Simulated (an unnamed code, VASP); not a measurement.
# Cross-check of SnS2 (Berndtite-2T) between VASP and the unnamed code, part 2 of 3

Aim: how closely do two programs agree when they are given the same cell, functional and k mesh? The cell is taken from a series of runs on this material, whose earlier steps may have relaxed, scaled, displaced or heated it; both programs get it as it stands.

VASP 6.6.1 and the unnamed code.

So far: Set-up; the unnamed code: zone-centre phonons, LDA, pair 1.

**3. VASP: zone-centre phonons, LDA, pair 1**

Level of this step: LDA; plane waves and PAW (Sn_d, S) (VASP).

The same cell, functional (in two slightly different forms) and mesh now go to VASP, with its own data sets.

Lines of VASP's logs that name or quote its potential files are left out.

The input, INCAR:

```
SYSTEM = SnS2
PREC = Accurate
ENCUT = 500
EDIFF = 1E-08
NELM = 120
ISMEAR = 0
SIGMA = 0.01
LREAL = .FALSE.
ALGO = Normal
GGA = CA
NBANDS = 19
LORBIT = 11
LWAVE = .FALSE.
LCHARG = .FALSE.
ISIF = 2
IBRION = 8
LASPH = .TRUE.
GGA_COMPAT = .FALSE.
EFERMI = MIDGAP
KPAR = 2
```

The input, POSCAR:

```
SnS2
1.0
    3.6382842105      0.0000000000      0.0000000000
   -1.8191421053      3.1508465525      0.0000000000
    0.0000000000      0.0000000000      5.6905212283
Sn S
1 2
Direct
    0.0000000000      0.0000000000      0.0000000000
    0.3333333333      0.6666666667      0.2580134105
    0.6666666667      0.3333333333      0.7419865895
```

The input, KPOINTS:

```
Automatic mesh
0
Gamma
6 6 4
0 0 0
```

The projector-augmented-wave data sets are Sn_d and S (LDA family, release 64).

Started as:

```sh
mpirun -np 2 vasp_std
```

The log of the run:

```text
[banner, memory and clock lines left out]
running    2 mpi-ranks, on    1 nodes
 distrk:  each k-point on    1 cores,    2 groups
 distr:  one band on    1 cores,    1 groups

 POSCAR found type information on POSCAR SnS
 POSCAR found :  2 types and       3 ions
 LDA part: xc-table for (Slater(with rela. corr.)+CA(PZ))
 , standard interpolation
 POSCAR, INCAR and KPOINTS ok, starting setup
 FFT: planning ... GRIDC
 FFT: planning ... GRID_SOFT
 FFT: planning ... GRID
 WAVECAR not read
 entering main loop
       N       E                     dE             d eps       ncg     rms          rms(c)
DAV:   1     0.203801990183E+03    0.20380E+03   -0.12398E+04   937   0.161E+03
DAV:   2     0.807825893383E+01   -0.19572E+03   -0.19007E+03   950   0.400E+02
DAV:   3    -0.146765616156E+02   -0.22755E+02   -0.21998E+02  1114   0.120E+02
DAV:   4    -0.155627457456E+02   -0.88618E+00   -0.88392E+00  1118   0.243E+01
DAV:   5    -0.155860128739E+02   -0.23267E-01   -0.23263E-01  1305   0.401E+00    0.884E+00
DAV:   6    -0.151148821577E+02    0.47113E+00   -0.93887E-01  1405   0.108E+01    0.621E+00
DAV:   7    -0.150704923022E+02    0.44390E-01   -0.25855E-01  1149   0.325E+00    0.180E+00
DAV:   8    -0.150657473413E+02    0.47450E-02   -0.25330E-02  1233   0.154E+00    0.605E-01
DAV:   9    -0.150653353256E+02    0.41202E-03   -0.20087E-03  1071   0.342E-01    0.153E-01
DAV:  10    -0.150653310302E+02    0.42954E-05   -0.32366E-04  1195   0.121E-01    0.679E-02
DAV:  11    -0.150653318658E+02   -0.83559E-06   -0.23902E-05  1027   0.314E-02    0.131E-02
DAV:  12    -0.150653315139E+02    0.35184E-06   -0.19895E-06  1190   0.966E-03    0.981E-03
DAV:  13    -0.150653316456E+02   -0.13169E-06   -0.53083E-07  1199   0.694E-03    0.212E-03
DAV:  14    -0.150653316383E+02    0.73173E-08   -0.61183E-08  1034   0.158E-03
   1 F= -.15065332E+02 E0= -.15065332E+02  d E =0.000000E+00
 Linear response reoptimize wavefunctions to high precision
DAV:   1    -0.150653316382E+02    0.12369E-09   -0.59143E-09  1051   0.597E-04
DAV:   2    -0.150653316382E+02   -0.32742E-10   -0.26414E-10   561   0.129E-04
 Linear response DOF=           4
 Linear response progress:
  Degree of freedom:   1/  4
       N       E                     dE             d eps       ncg     rms          rms(c)
RMM:   1    -0.210209149469E+00   -0.21021E+00    0.10396E+00  2240   0.143E+01
RMM:   2    -0.215625434118E+00   -0.54163E-02   -0.14963E-02  3209   0.979E-01    0.977E-02
RMM:   3    -0.215528322372E+00    0.97112E-04   -0.11200E-03  3435   0.241E-01    0.554E-02
RMM:   4    -0.215236381676E+00    0.29194E-03   -0.89357E-05  3564   0.758E-02    0.172E-02
RMM:   5    -0.215184657116E+00    0.51725E-04   -0.12024E-05  3632   0.239E-02    0.629E-03
RMM:   6    -0.215192491670E+00   -0.78346E-05   -0.10971E-06  3755   0.857E-03    0.209E-03
RMM:   7    -0.215196974580E+00   -0.44829E-05   -0.29791E-07  3741   0.298E-03    0.102E-03
RMM:   8    -0.215199693064E+00   -0.27185E-05    0.93541E-08  3764   0.126E-03    0.633E-05
RMM:   9    -0.215198932821E+00    0.76024E-06    0.12250E-07  3833   0.529E-04    0.592E-05
RMM:  10    -0.215198882693E+00    0.50129E-07   -0.55216E-08  3870   0.258E-04    0.145E-05
RMM:  11    -0.215198818518E+00    0.64175E-07   -0.31119E-08  3923   0.132E-04    0.694E-06
RMM:  12    -0.215198814224E+00    0.42932E-08    0.33897E-09  3902   0.730E-05    0.510E-06
 first order change of Fermi-energy  -0.39077E-05
 force on displaced ion       1 direction 1 :  -6.397   0.000   0.000
 Linear response progress:
  Degree of freedom:   2/  4
       N       E                     dE             d eps       ncg     rms          rms(c)
RMM:   1    -0.226016557081E+00   -0.22602E+00    0.11306E+00  1194   0.149E+01
RMM:   2    -0.230464013632E+00   -0.44475E-02   -0.15802E-02  1632   0.959E-01    0.212E-01
RMM:   3    -0.229476066873E+00    0.98795E-03   -0.11548E-03  1740   0.277E-01    0.119E-01
RMM:   4    -0.228783789169E+00    0.69228E-03   -0.34335E-04  1783   0.111E-01    0.405E-02
RMM:   5    -0.228525752715E+00    0.25804E-03   -0.20892E-04  1800   0.540E-02    0.129E-02
RMM:   6    -0.228507337829E+00    0.18415E-04   -0.98986E-05  1881   0.186E-02    0.635E-03
RMM:   7    -0.228547426597E+00   -0.40089E-04   -0.35159E-05  1820   0.820E-03    0.133E-03
RMM:   8    -0.228537369944E+00    0.10057E-04   -0.13993E-05  1786   0.282E-03    0.860E-04
RMM:   9    -0.228541783489E+00   -0.44135E-05   -0.88532E-06  1940   0.959E-04    0.333E-04
RMM:  10    -0.228541070253E+00    0.71324E-06   -0.99484E-06  1942   0.367E-04    0.665E-05
RMM:  11    -0.228540988078E+00    0.82174E-07   -0.46734E-06  1987   0.177E-04    0.412E-05
RMM:  12    -0.228540585653E+00    0.40242E-06   -0.48672E-07  1954   0.772E-05    0.179E-05
RMM:  13    -0.228540721178E+00   -0.13552E-06   -0.10251E-06  1986   0.429E-05    0.586E-06
RMM:  14    -0.228540739118E+00   -0.17940E-07   -0.13030E-06  2023   0.286E-05    0.150E-06
RMM:  15    -0.228540742788E+00   -0.36705E-08   -0.12362E-06  1846   0.221E-05    0.856E-07
RMM:  16    -0.228540757569E+00   -0.14781E-07   -0.12720E-06  1510   0.199E-05    0.137E-07
RMM:  17    -0.228540732801E+00    0.24768E-07   -0.10221E-06  1202   0.189E-05    0.112E-07
RMM:  18    -0.228540705833E+00    0.26968E-07   -0.83404E-07  1099   0.186E-05    0.710E-08
 first order change of Fermi-energy   0.71997E-04
 force on displaced ion       1 direction 3 :   0.000  -0.000 -17.302
 Linear response progress:
  Degree of freedom:   3/  4
       N       E                     dE             d eps       ncg     rms          rms(c)
RMM:   1    -0.101358058717E+00   -0.10136E+00    0.16878E-02  6629   0.190E+00
RMM:   2    -0.100896677437E+00    0.46138E-03   -0.22379E-03  5060   0.367E-01    0.126E-01
RMM:   3    -0.101289799082E+00   -0.39312E-03   -0.42856E-04  5578   0.118E-01    0.550E-02
RMM:   4    -0.101633380059E+00   -0.34358E-03   -0.77096E-05  5591   0.576E-02    0.129E-02
RMM:   5    -0.101654740277E+00   -0.21360E-04   -0.34054E-06  5766   0.154E-02    0.634E-03
RMM:   6    -0.101640128476E+00    0.14612E-04   -0.55318E-07  5818   0.445E-03    0.309E-03
RMM:   7    -0.101646592293E+00   -0.64638E-05   -0.10736E-06  5880   0.164E-03    0.563E-04
RMM:   8    -0.101646125340E+00    0.46695E-06    0.15932E-06  6272   0.555E-04    0.176E-04
RMM:   9    -0.101645536311E+00    0.58903E-06    0.78709E-07  5946   0.181E-04    0.503E-05
RMM:  10    -0.101645703995E+00   -0.16768E-06    0.17210E-07  6128   0.847E-05    0.555E-06
RMM:  11    -0.101645716868E+00   -0.12873E-07    0.21196E-07  6328   0.462E-05    0.333E-06
RMM:  12    -0.101645699974E+00    0.16894E-07    0.11778E-09  5618   0.335E-05    0.698E-07
RMM:  13    -0.101645699219E+00    0.75506E-09   -0.12751E-08  4307   0.300E-05    0.317E-07
 first order change of Fermi-energy  -0.26418E-04
 force on displaced ion       2 direction 1 :  -4.212  -0.002  -0.000
 Linear response progress:
  Degree of freedom:   4/  4
       N       E                     dE             d eps       ncg     rms          rms(c)
RMM:   1    -0.123828542903E+00   -0.12383E+00    0.56328E-03  2044   0.201E+00
RMM:   2    -0.120675752651E+00    0.31528E-02   -0.29109E-03  1664   0.322E-01    0.175E-01
RMM:   3    -0.120584809829E+00    0.90943E-04   -0.36110E-04  1758   0.105E-01    0.742E-02
RMM:   4    -0.120636842204E+00   -0.52032E-04   -0.24115E-05  1789   0.506E-02    0.311E-02
RMM:   5    -0.120688423703E+00   -0.51581E-04    0.48166E-06  1793   0.266E-02    0.969E-03
RMM:   6    -0.120687226989E+00    0.11967E-05    0.13277E-06  1785   0.688E-03    0.235E-03
RMM:   7    -0.120689573554E+00   -0.23466E-05   -0.15819E-06  1819   0.184E-03    0.892E-04
RMM:   8    -0.120692328188E+00   -0.27546E-05   -0.46341E-07  1800   0.701E-04    0.156E-04
RMM:   9    -0.120692120776E+00    0.20741E-06    0.16939E-08  1841   0.301E-04    0.690E-05
RMM:  10    -0.120691971980E+00    0.14880E-06   -0.32922E-06  1908   0.119E-04    0.136E-05
RMM:  11    -0.120691926831E+00    0.45148E-07   -0.72942E-07  1935   0.512E-05    0.645E-06
RMM:  12    -0.120691925150E+00    0.16810E-08   -0.40421E-07  1952   0.350E-05    0.213E-06
RMM:  13    -0.120691930212E+00   -0.50612E-08   -0.45355E-07  1725   0.296E-05    0.816E-07
RMM:  14    -0.120691924814E+00    0.53978E-08   -0.59159E-07  1332   0.281E-05    0.238E-07
RMM:  15    -0.120691921474E+00    0.33396E-08   -0.46023E-07  1063   0.271E-05    0.802E-08
 first order change of Fermi-energy  -0.37979E+00
 force on displaced ion       2 direction 3 :  -0.000   0.000  -9.853
 Linear response finished
```

Hardware: 2 MPI ranks of AMD EPYC 7R43 (Zen 3), shared host.

From OUTCAR (step 3):

```text
ion  position               nearest neighbor table
   1  0.000  0.000  0.000-   2 2.56   3 2.56   3 2.56   2 2.56   3 2.56   2 2.56
   2  0.333  0.667  0.258-   1 2.56   1 2.56   1 2.56
   3  0.667  0.333  0.742-   1 2.56   1 2.56   1 2.56

  LATTYP: Found a hexagonal cell.
 ALAT       =     3.6382842105
 C/A-ratio  =     1.5640672633

 Subroutine GETGRP returns: Found 12 space group operations
 (whereof 12 operations were pure point group operations)

The static configuration has the point symmetry D_3d.

 Found     24 irreducible k-points:

   k-points           NKPTS =     24   k-points in BZ     NKDIM =     24   number of bands    NBANDS=     19

   dimension x,y,z NGX =    28 NGY =   28 NGZ =   42
   dimension x,y,z NGXF=    56 NGYF=   56 NGZF=   84

   ENCUT  =  500.0 eV  36.75 Ry    6.06 a.u.   6.63  6.63 10.38*2*pi/ulx,y,z

   NELECT =      26.0000    total number of electrons

 k-points in reciprocal lattice and weights: Automatic mesh
   0.00000000  0.00000000  0.00000000       0.007
   0.16666667  0.00000000  0.00000000       0.042
   0.33333333  0.00000000  0.00000000       0.042
   0.50000000  0.00000000  0.00000000       0.021
   0.16666667  0.16666667  0.00000000       0.042
   0.33333333  0.16666667  0.00000000       0.083
   0.33333333  0.33333333  0.00000000       0.014
   0.00000000  0.00000000  0.25000000       0.014
   0.16666667  0.00000000  0.25000000       0.042
[...]
0.33333333  0.16666667  0.50000000       0.083
   0.33333333  0.33333333  0.50000000       0.014

 average (electrostatic) potential at core
       1-101.1561       2 -85.9271       3 -85.9271

  Total       -0.1461125     -0.1461125     -0.1500198      0.0000000      0.0000000      0.0000000
  in kB       -3.5885746     -3.5885746     -3.6845400      0.0000000      0.0000000      0.0000000
  external PRESSURE =      -3.6205631 kB  Pullay stress =       0.0000000 kB

  energy-cutoff  :      500.00
  volume of cell :       65.23
      direct lattice vectors                 reciprocal lattice vectors
     3.638284211  0.000000000  0.000000000     0.274854833  0.158687512  0.000000000
    -1.819142105  3.150846553  0.000000000     0.000000000  0.317375024  0.000000000
     0.000000000  0.000000000  5.690521228     0.000000000  0.000000000  0.175730827

 POSITION                                       TOTAL-FORCE (eV/Angst)
 -----------------------------------------------------------------------------------
      0.00000      0.00000      0.00000        -0.000000      0.000000      0.000000
     -0.00000      2.10056      1.46823         0.000000      0.000000     -0.045816
      1.81914      1.05028      4.22229        -0.000000     -0.000000      0.045816
 -----------------------------------------------------------------------------------
    total drift:                               -0.000000      0.000000      0.000000

 Eigenvectors and eigenvalues of the dynamical matrix
 ----------------------------------------------------

   1 f  =   10.068835 THz    63.264354 2PiTHz  335.860171 cm-1    41.641335 meV
             X         Y         Z           dx          dy          dz
      0.000000  0.000000  0.000000     0.000000    0.000000   -0.592755
     -0.000000  2.100564  1.468231     0.000000    0.000000    0.569491
      1.819142  1.050282  4.222290    -0.000000   -0.000000    0.569491

   2 f  =    9.188885 THz    57.735467 2PiTHz  306.508212 cm-1    38.002158 meV
             X         Y         Z           dx          dy          dz
      0.000000  0.000000  0.000000     0.000000    0.000000   -0.000000
     -0.000000  2.100564  1.468231     0.000000    0.000000    0.707107
      1.819142  1.050282  4.222290    -0.000000   -0.000000   -0.707107

   3 f  =    6.325260 THz    39.742779 2PiTHz  210.987955 cm-1    26.159161 meV
             X         Y         Z           dx          dy          dz
      0.000000  0.000000  0.000000    -0.000000   -0.000000    0.000000
     -0.000000  2.100564  1.468231     0.400526   -0.582734    0.000000
      1.819142  1.050282  4.222290    -0.400526    0.582734    0.000000

   4 f  =    6.325260 THz    39.742779 2PiTHz  210.987955 cm-1    26.159161 meV
             X         Y         Z           dx          dy          dz
      0.000000  0.000000  0.000000     0.000000   -0.000000   -0.000000
     -0.000000  2.100564  1.468231    -0.582734   -0.400526    0.000000
      1.819142  1.050282  4.222290     0.582734    0.400526   -0.000000

   5 f  =    6.113250 THz    38.410684 2PiTHz  203.916077 cm-1    25.282360 meV
             X         Y         Z           dx          dy          dz
      0.000000  0.000000  0.000000    -0.336267    0.489243   -0.000000
     -0.000000  2.100564  1.468231     0.322309   -0.468935   -0.000000
      1.819142  1.050282  4.222290     0.322309   -0.468935   -0.000000

   6 f  =    6.113250 THz    38.410684 2PiTHz  203.916077 cm-1    25.282360 meV
             X         Y         Z           dx          dy          dz
      0.000000  0.000000  0.000000     0.489243    0.336267   -0.000000
     -0.000000  2.100564  1.468231    -0.468935   -0.322309   -0.000000
      1.819142  1.050282  4.222290    -0.468935   -0.322309    0.000000

   7 f/i=    0.006413 THz     0.040297 2PiTHz    0.213931 cm-1     0.026524 meV
             X         Y         Z           dx          dy          dz
      0.000000  0.000000  0.000000    -0.000000    0.000000    0.805383
     -0.000000  2.100564  1.468231    -0.000000    0.000000    0.419141
      1.819142  1.050282  4.222290    -0.000000    0.000000    0.419141

   8 f/i=    0.010776 THz     0.067708 2PiTHz    0.359450 cm-1     0.044566 meV
             X         Y         Z           dx          dy          dz
      0.000000  0.000000  0.000000     0.725965   -0.347190    0.000000
     -0.000000  2.100564  1.468231     0.378702   -0.181113    0.000000
      1.819142  1.050282  4.222290     0.378702   -0.181113    0.000000

   9 f/i=    0.010776 THz     0.067708 2PiTHz    0.359450 cm-1     0.044566 meV
             X         Y         Z           dx          dy          dz
      0.000000  0.000000  0.000000    -0.347190   -0.725965    0.000000
     -0.000000  2.100564  1.468231    -0.181113   -0.378702    0.000000
      1.819142  1.050282  4.222290    -0.181113   -0.378702    0.000000

 ELASTIC MODULI CONTR FROM IONIC RELAXATION (kBar)
 Direction    XX          YY          ZZ          XY          YZ          ZX
 --------------------------------------------------------------------------------
 XX        -187.8781   -179.1245   -426.1541      0.0000     33.1748     -0.0000
 YY        -179.1245   -187.8781   -426.1541      0.0000    -33.1748      0.0000
 ZZ        -426.1541   -426.1541   -989.6787      0.0000      0.0000      0.0000
 XY           0.0000      0.0000      0.0000     -4.3768      0.0000     41.4232
 YZ          33.1748    -33.1748      0.0000      0.0000   -251.4543      0.0000
 ZX          -0.0000      0.0000      0.0000     41.4232      0.0000   -392.0404
 --------------------------------------------------------------------------------
```

(Part 2 of 3 ends here.)

[Lines on the potential files, build, host, timing and source positions are cut from VASP's logs without a mark.]

[Logs are printed without paths, hosts, clocks, repeated set-up lines and the standing remarks that a program may print on its own settings, such as how far it seeks lower states.]

[Hosts, paths, dates, database ids (printed as entryN), source tags and the programs' standing remarks are cut or masked in the printed files.]

[VASP runs that did not converge can be left out without a line of their own.]
